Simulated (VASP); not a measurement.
# Ba15Cd8 (a cell with a defect) in VASP: single point with PBE

Aim: the single point of Ba15Cd8 (a cell with a defect) with PBE.

Program: VASP 6.6.1. These are calculated values, not measurements. Logs are shortened: lines on timing, memory, paths and dates and some standing lists are left out, and cuts for length are marked.

### 1 The cell of the first run

The cell holds a defect, 23 atoms: a = 8.462 Å, b = 8.462 Å, c = 16.200 Å, α = 74.86°, β = 74.86°, γ = 90.00°.

### 2 Single point, PBE

The input, INCAR:

```
ALGO     = Fast           # electronic algorithm
EDIFF    = 1E-6           # SCF threshold, eV
ENCUT    = 520            # plane-wave cutoff, eV
GGA      = PE             # functional
ISIF     = 2              # what is computed and relaxed
ISMEAR   = -1             # smearing method
LASPH    = True           # aspherical terms in the spheres
LCHARG   = False          # write CHGCAR
LREAL    = Auto         
LWAVE    = False          # write WAVECAR
NBANDS   = 140            # bands
NELM     = 100            # most SCF steps
PREC     = Accurate       # precision mode
SIGMA    = 0.05           # smearing width, eV
```

The input, KPOINTS:

```
k-points
0
Gamma
  2 2 1
```

The input, POSCAR:

```
Ba15Cd8
1.0
    0.0000000000      8.4621920000      0.0000000000
    8.4621920000      0.0000000000      0.0000000000
    4.2310960000      4.2310960000    -15.0544640000
Cd Ba
8 15
Direct
   -0.0024280553      0.0020972498     -0.0004146278
   -0.0211075105      0.0348412319      0.4941768767
   -0.0070642244      0.4937898097      0.0060950692
   -0.0237407597      0.4768926459      0.4887938886
    0.5037654708      0.0046104056     -0.0055898370
    0.5233633360      0.0239276106      0.4994651420
    0.5008369375      0.4987183375     -0.0003739755
    0.5331227570      0.4803413973      0.4944182005
    0.1865280524      0.1796501655      0.1344967845
    0.3191278911      0.3179773618      0.3641022357
    0.1828862002      0.1997501522      0.6306304230
    0.3134733621      0.3198104909      0.8654091570
    0.1874009767      0.6884518864      0.1330697659
    0.2942162812      0.7954517767      0.4097530141
    0.3131057785      0.8140786942      0.8646622025
    0.6782850139      0.1792906635      0.1339752116
    0.8188865126      0.3204023137      0.3518008346
    0.6800024110      0.1814071298      0.6413168214
    0.8153805563      0.3164789715      0.8668957593
    0.6786664414      0.6875692174      0.1344779861
    0.8169876858      0.8200914915      0.3641494642
    0.6997928180      0.6842279384      0.6306249761
    0.8186995912      0.8145803275      0.8654650873
```

Potentials or basis: VASP PAW PBE potentials, release 64 (Cd, Ba_sv).

Command:

```console
$ cat potpaw_PBE.64/Cd/POTCAR potpaw_PBE.64/Ba_sv/POTCAR > POTCAR
$ mpirun -np 1 vasp_std > vasp.out
```

OUTCAR:

```text
EDIFF = 1E-6
   ENCUT = 520
   GGA = PE
   ISIF = 2
   ISMEAR = -1
   LASPH = True
   LREAL = Auto
   NELM = 100
   PREC = Accurate

 ion  position               nearest neighbor table
   1  0.998  0.002  1.000-  19 3.58  16 3.59  12 3.61  20 3.61  23 3.61  13 3.62   9 3.62  15 3.63

   2  0.979  0.035  0.494-  17 3.42  18 3.47  14 3.55  10 3.56  22 3.62  21 3.62  11 3.66   4 3.72

   3  0.993  0.494  0.006-  16 3.56   9 3.60  20 3.60  19 3.62  13 3.63  12 3.64  23 3.64  15 3.67

   4  0.976  0.477  0.489-  17 3.40  18 3.49  14 3.54  10 3.56  21 3.56  11 3.62  22 3.62   2 3.72
                             8 3.73
   5  0.504  0.005  0.994-  19 3.53  23 3.59  12 3.59  16 3.60  13 3.62  20 3.62   9 3.62  15 3.63

   6  0.523  0.024  0.499-  18 3.46  17 3.47  14 3.54  21 3.62  10 3.62  22 3.67  11 3.67
   7  0.501  0.499  1.000-  19 3.58  16 3.60  23 3.61   9 3.61  12 3.61  13 3.62  20 3.62  15 3.63

   8  0.533  0.480  0.494-  17 3.43  18 3.47  14 3.55  21 3.56  10 3.62  11 3.62  22 3.67   4 3.73

   9  0.187  0.180  0.134-   3 3.60   7 3.61   5 3.62   1 3.62  12 4.05  16 4.16  13 4.16  13 4.30
                            16 4.30  17 4.47  21 4.57  10 4.57
  10  0.319  0.318  0.364-   2 3.56   4 3.56   6 3.62   8 3.62  11 4.01  17 4.18  14 4.28  14 4.29
                            17 4.29  16 4.57  20 4.57   9 4.57  13 4.60
  11  0.183  0.200  0.631-   4 3.62   8 3.62   2 3.66   6 3.67  10 4.01  18 4.21  18 4.26  12 4.58
                            19 4.59  15 4.69  23 4.69
  12  0.313  0.320  0.865-   5 3.59   1 3.61   7 3.61   3 3.64   9 4.05  15 4.18  19 4.21  19 4.25
                            15 4.28  18 4.53  11 4.58  22 4.69
  13  0.187  0.688  0.133-   5 3.62   7 3.62   1 3.62   3 3.63  15 4.04   9 4.16  20 4.16  20 4.30
                             9 4.30  17 4.52  21 4.60  10 4.60
  14  0.294  0.795  0.410-   4 3.54   6 3.54   8 3.55   2 3.55  10 4.28  21 4.29  21 4.29  10 4.29
[... 5 lines left out ...]
  17  0.819  0.320  0.352-   4 3.40   2 3.42   8 3.43   6 3.47  10 4.18  21 4.19  21 4.28  10 4.29
                            18 4.36  16 4.44  20 4.46   9 4.47  13 4.52
  18  0.680  0.181  0.641-   6 3.46   8 3.47   2 3.47   4 3.49  22 4.21  11 4.21  11 4.26  22 4.26
                            17 4.36  19 4.51  12 4.53  23 4.53  15 4.54
  19  0.815  0.316  0.867-   5 3.53   1 3.58   7 3.58   3 3.62  16 4.02  12 4.21  23 4.21  23 4.25
                            12 4.25  18 4.51  22 4.59  11 4.59
  20  0.679  0.688  0.134-   3 3.60   1 3.61   5 3.62   7 3.62  23 4.05  16 4.16  13 4.16  13 4.30
                            16 4.30  17 4.46  10 4.57  21 4.57
  21  0.817  0.820  0.364-   8 3.56   4 3.56   6 3.62   2 3.62  22 4.01  17 4.19  17 4.28  14 4.29
                            14 4.29  16 4.57   9 4.57  20 4.57  13 4.60
  22  0.700  0.684  0.631-   2 3.62   4 3.62   8 3.67   6 3.67  21 4.01  18 4.21  18 4.26  23 4.57
                            19 4.59  15 4.69  12 4.69
  23  0.819  0.815  0.865-   5 3.59   7 3.61   1 3.61   3 3.64  20 4.05  15 4.18  19 4.21  19 4.25
                            15 4.28  18 4.53  22 4.57  11 4.69

  LATTYP: Found a body centered tetragonal cell.
 ALAT       =     8.4621920000
 C/A-ratio  =     3.5580530435

  Lattice vectors:

 A1 = (  -4.2310960000,   4.2310960000,  15.0544640000)
 A2 = (   4.2310960000,  -4.2310960000,  15.0544640000)
 A3 = (   4.2310960000,   4.2310960000, -15.0544640000)

Analysis of symmetry for initial positions (statically):
=====================================================================
 Subroutine PRICEL returns:
 Original cell was already a primitive cell.

 Routine SETGRP: Setting up the symmetry group for a
 body centered tetragonal supercell.

 Subroutine GETGRP returns: Found  1 space group operations
 (whereof  1 operations were pure point group operations)
 out of a pool of 16 trial point group operations.

The static configuration has the point symmetry C_1 .

Analysis of symmetry for dynamics (positions and initial velocities):
=====================================================================
 Subroutine PRICEL returns:
 Original cell was already a primitive cell.

 Routine SETGRP: Setting up the symmetry group for a
 body centered tetragonal supercell.

 Subroutine GETGRP returns: Found  1 space group operations
 (whereof  1 operations were pure point group operations)
 out of a pool of 16 trial point group operations.

The dynamic configuration has the point symmetry C_1 .

 Subroutine INISYM returns: Found  1 space group operations
[... 99 lines left out ...]
|     classes:                                                                |
|                                                                             |
|        The reciprocal lattice is body-centered tetragonal,                  |
|        whereas your k-lattice is base-centered monoclinic.                  |
|                                                                             |
|     Results are often still useful ...                                      |
|                                                                             |
 -----------------------------------------------------------------------------

 WARNING: IBZKPT: internal override: KBLOWUP is changed to .FALSE.
      ... skipping the blow-up phase ...

 Subroutine IBZKPT returns following result:
 ===========================================

 Found      4 irreducible k-points:

 Following reciprocal coordinates:
            Coordinates               Weight
  0.000000  0.000000  0.000000      1.000000
  0.500000  0.000000  0.000000      1.000000
  0.000000  0.500000  0.000000      1.000000
  0.500000  0.500000  0.000000      1.000000
   k-points           NKPTS =      4   k-points in BZ     NKDIM =      4   number of bands    NBANDS=    140
   number of dos      NEDOS =    301   number of ions     NIONS =     23
   total plane-waves  NPLWV = 491520
   dimension x,y,z NGX =    64 NGY =   64 NGZ =  120
   dimension x,y,z NGXF=   128 NGYF=  128 NGZF=  240
   ions per type =               8  15
   NGX,Y,Z   is equivalent  to a cutoff of  12.57, 12.57, 12.31 a.u.
   NGXF,Y,Z  is equivalent  to a cutoff of  25.15, 25.15, 24.63 a.u.
 SYSTEM =  unknown system
   PREC   = accura    normal or accurate (medium, high low for compatibility)
   ISTART =      0    job   : 0-new  1-cont  2-samecut
   ICHARG =      2    charge: 1-file 2-atom 10-const
   ISPIN  =      1    spin polarized calculation?
   LNONCOLLINEAR =      F non collinear calculations
   LSORBIT =      F    spin-orbit coupling
   LASPH  =      T    aspherical Exc in radial PAW
   ENCUT  =  520.0 eV  38.22 Ry    6.18 a.u.  15.73 15.73 30.12*2*pi/ulx,y,z
   NELM   =    100;   NELMIN=  2; NELMDL= -5     # of ELM steps
   EDIFF  = 0.1E-05   stopping-criterion for ELM
   LREAL  =      T    real-space projection
   EDIFFG = 0.1E-04   stopping-criterion for IOM
   NSW    =      0    number of steps for IOM
   IBRION =     -1    ionic relax: 0-MD 1-quasi-New 2-CG
   NFREE  =      0    steps in history (QN), initial steepest desc. (CG)
   ISIF   =      2    stress and relaxation
   ISYM   =      2    0-nonsym 1-usesym 2-fastsym
   POTIM  = 0.5000    time-step for ionic-motion
   TEBEG  =    0.0;   TEEND  =   0.0 temperature during run
   PSTRESS=    0.0 pullay stress
   NELECT =     246.0000    total number of electrons
   NUPDOWN=      -1.0000    fix difference up-down
   EMIN   =  10.00;   EMAX   =-10.00  energy-range for DOS
   EFERMI =   0.00;   METHOD = LEGACY
   ISMEAR =    -1;   SIGMA  =   0.05  broadening in eV -4-tet -1-fermi 0-gaus
   EFERMI_NEDOS =   21; number of points for ismear=-14 and -15
   IALGO  =     68    algorithm
   IMIX   =      4    mixing-type and parameters
     AMIX     =   0.40;   BMIX     =  1.00
     AMIX_MAG =   1.60;   BMIX_MAG =  1.00
  volume/ion in A,a.u.               =      46.87       316.30
  Fermi-wavevector in a.u.,A,eV,Ry     =   1.000406  1.890493 13.616870  1.000812
  Thomas-Fermi vector in A             =   2.132760
   LORBIT       =      0    0 simple, 1 ext, 2 COOP (PROOUT), +10 PAW based schemes
   GGA     = PE    functional components
   LHFCALC =     F    Hartree Fock is set to
   AEXX    =    0.0000 exact exchange contribution
   IVDW    =     0    specifies the selected vdW correction
   LEPSILON=     F    determine dielectric tensor
   LRPA    =     F    only Hartree local field effects (RPA)
 non-spin polarized calculation
 RMM-DIIS sequential band-by-band and
  energy-cutoff  :      520.00
  volume of cell :     1078.03
 maximum number of plane-waves:     29111
 NGX is ok and might be reduce to    64
   NGX = 31   NGY = 31   NGZ = 61

 number of electron     245.9999988 magnetization

 Free energy of the ion-electron system (eV)
  ---------------------------------------------------
  ext. energy  EPLUGINS =         0.00000000
  ---------------------------------------------------
  free energy    TOTEN  =       -38.63790864 eV

  energy without entropy =      -38.39458678  energy(sigma->0) =      -38.51624771

 E-fermi :   1.8517     XC(G=0):  -8.0540

 val. band max:        1.7855712198   @ k =   0.0000   0.0000   0.0000
 cond. band min:       1.8529964226   @ k =   0.0000   0.0000   0.0000
 fundamental gap:      0.0674252028
 Fermi energy:         1.8517367622

 k-point     1 :       0.0000    0.0000    0.0000
  band No.  band energies     occupation
      1     -26.9853      2.00000
      2     -26.9831      2.00000
      3     -26.9354      2.00000
      4     -26.8828      2.00000
      5     -26.8627      2.00000
      6     -26.8613      2.00000
[... 541 lines left out ...]
    134       2.3848      0.00005
    135       2.5240      0.00000
 [bands above 135 left out]

------------------------ aborting loop because EDIFF is reached ----------------------------------------

  FORCE on cell =-STRESS in cart. coord.  units (eV):
  Direction    XX          YY          ZZ          XY          YZ          ZX
  --------------------------------------------------------------------------------------
  -------------------------------------------------------------------------------------
  Total        5.5725574      5.5772746      4.8384239     -0.5631933      0.0956298      0.1076638
  in kB        8.2819783      8.2889890      7.1909033     -0.8370223      0.1421257      0.1600108
  external PRESSURE =       7.9206236 kB  Pullay stress =       0.0000000 kB

 VOLUME and BASIS-vectors are now :
 -----------------------------------------------------------------------------
  energy-cutoff  :      520.00
  volume of cell :     1078.03
      direct lattice vectors                 reciprocal lattice vectors
     0.000000000  8.462192000  0.000000000     0.000000000  0.118172691  0.033212740
     8.462192000  0.000000000  0.000000000     0.118172691  0.000000000  0.033212740
     4.231096000  4.231096000-15.054464000     0.000000000  0.000000000 -0.066425480

 POSITION                                       TOTAL-FORCE (eV/Angst)
 -----------------------------------------------------------------------------------
      4.24709     12.67099    -15.04822         0.003572      0.004811      0.003443
      2.38574     10.37449     -7.43957        -0.011745      0.010005     -0.007153
      4.20433      8.42820     -0.09176         0.000276     -0.001888     -0.008046
      6.10369     10.32943     -7.35853         0.013077      0.011133     -0.005048
      4.24646      8.47040    -14.97031        -0.002987     -0.005286      0.000041
      2.31576      6.54209     -7.51918        -0.013710     -0.015746     -0.004322
[... 15 lines left out ...]
      8.45830      8.59002     -9.49372        -0.002449     -0.000348     -0.023695
     10.55500     10.58986    -13.02911        -0.006248      0.000968      0.026503
 -----------------------------------------------------------------------------------
    total drift:                                0.002878     -0.001627     -0.002113

  FREE ENERGIE OF THE ION-ELECTRON SYSTEM (eV)
  ---------------------------------------------------
  free  energy   TOTEN  =       -38.6379086379 eV

  energy  without entropy=      -38.3945867777  energy(sigma->0) =      -38.51624771
```

Wall time 15 min (1 thread of Intel Xeon 6975P-C (Granite Rapids), shared host); peak memory 1.2 GiB.

What came out:

```yaml
Free_energy: -38.6379 eV
Pressure: 0.8 GPa
Largest_force: 0.040 eV/Å
Band_gap_on_the_k_mesh: zero (bands 123 and 124 overlap by 0.21 eV)
```

Forces on the atoms (eV/Å):
```
Cd   0.004  0.005  0.003
Cd  -0.012  0.010 -0.007
Cd   0.000 -0.002 -0.008
Cd   0.013  0.011 -0.005
Cd  -0.003 -0.005  0.000
Cd  -0.014 -0.016 -0.004
Cd   0.004  0.005  0.004
Cd   0.009 -0.010 -0.008
Ba  -0.001  0.000 -0.029
Ba   0.004  0.002  0.027
Ba   0.000  0.001 -0.024
Ba   0.001 -0.005  0.027
Ba  -0.003 -0.003 -0.031
Ba   0.003  0.003  0.012
Ba  -0.001 -0.001  0.027
Ba  -0.002 -0.003 -0.027
Ba   0.000  0.001  0.040
Ba  -0.004 -0.001 -0.034
Ba   0.006  0.005  0.033
Ba   0.000 -0.002 -0.028
Ba   0.003  0.004  0.030
Ba  -0.002  0.000 -0.024
Ba  -0.006  0.001  0.027
```

Caveat: the k points lie up to 0.42 Å⁻¹ apart; spin-orbit coupling is left out, which moves the levels of the heavy elements.
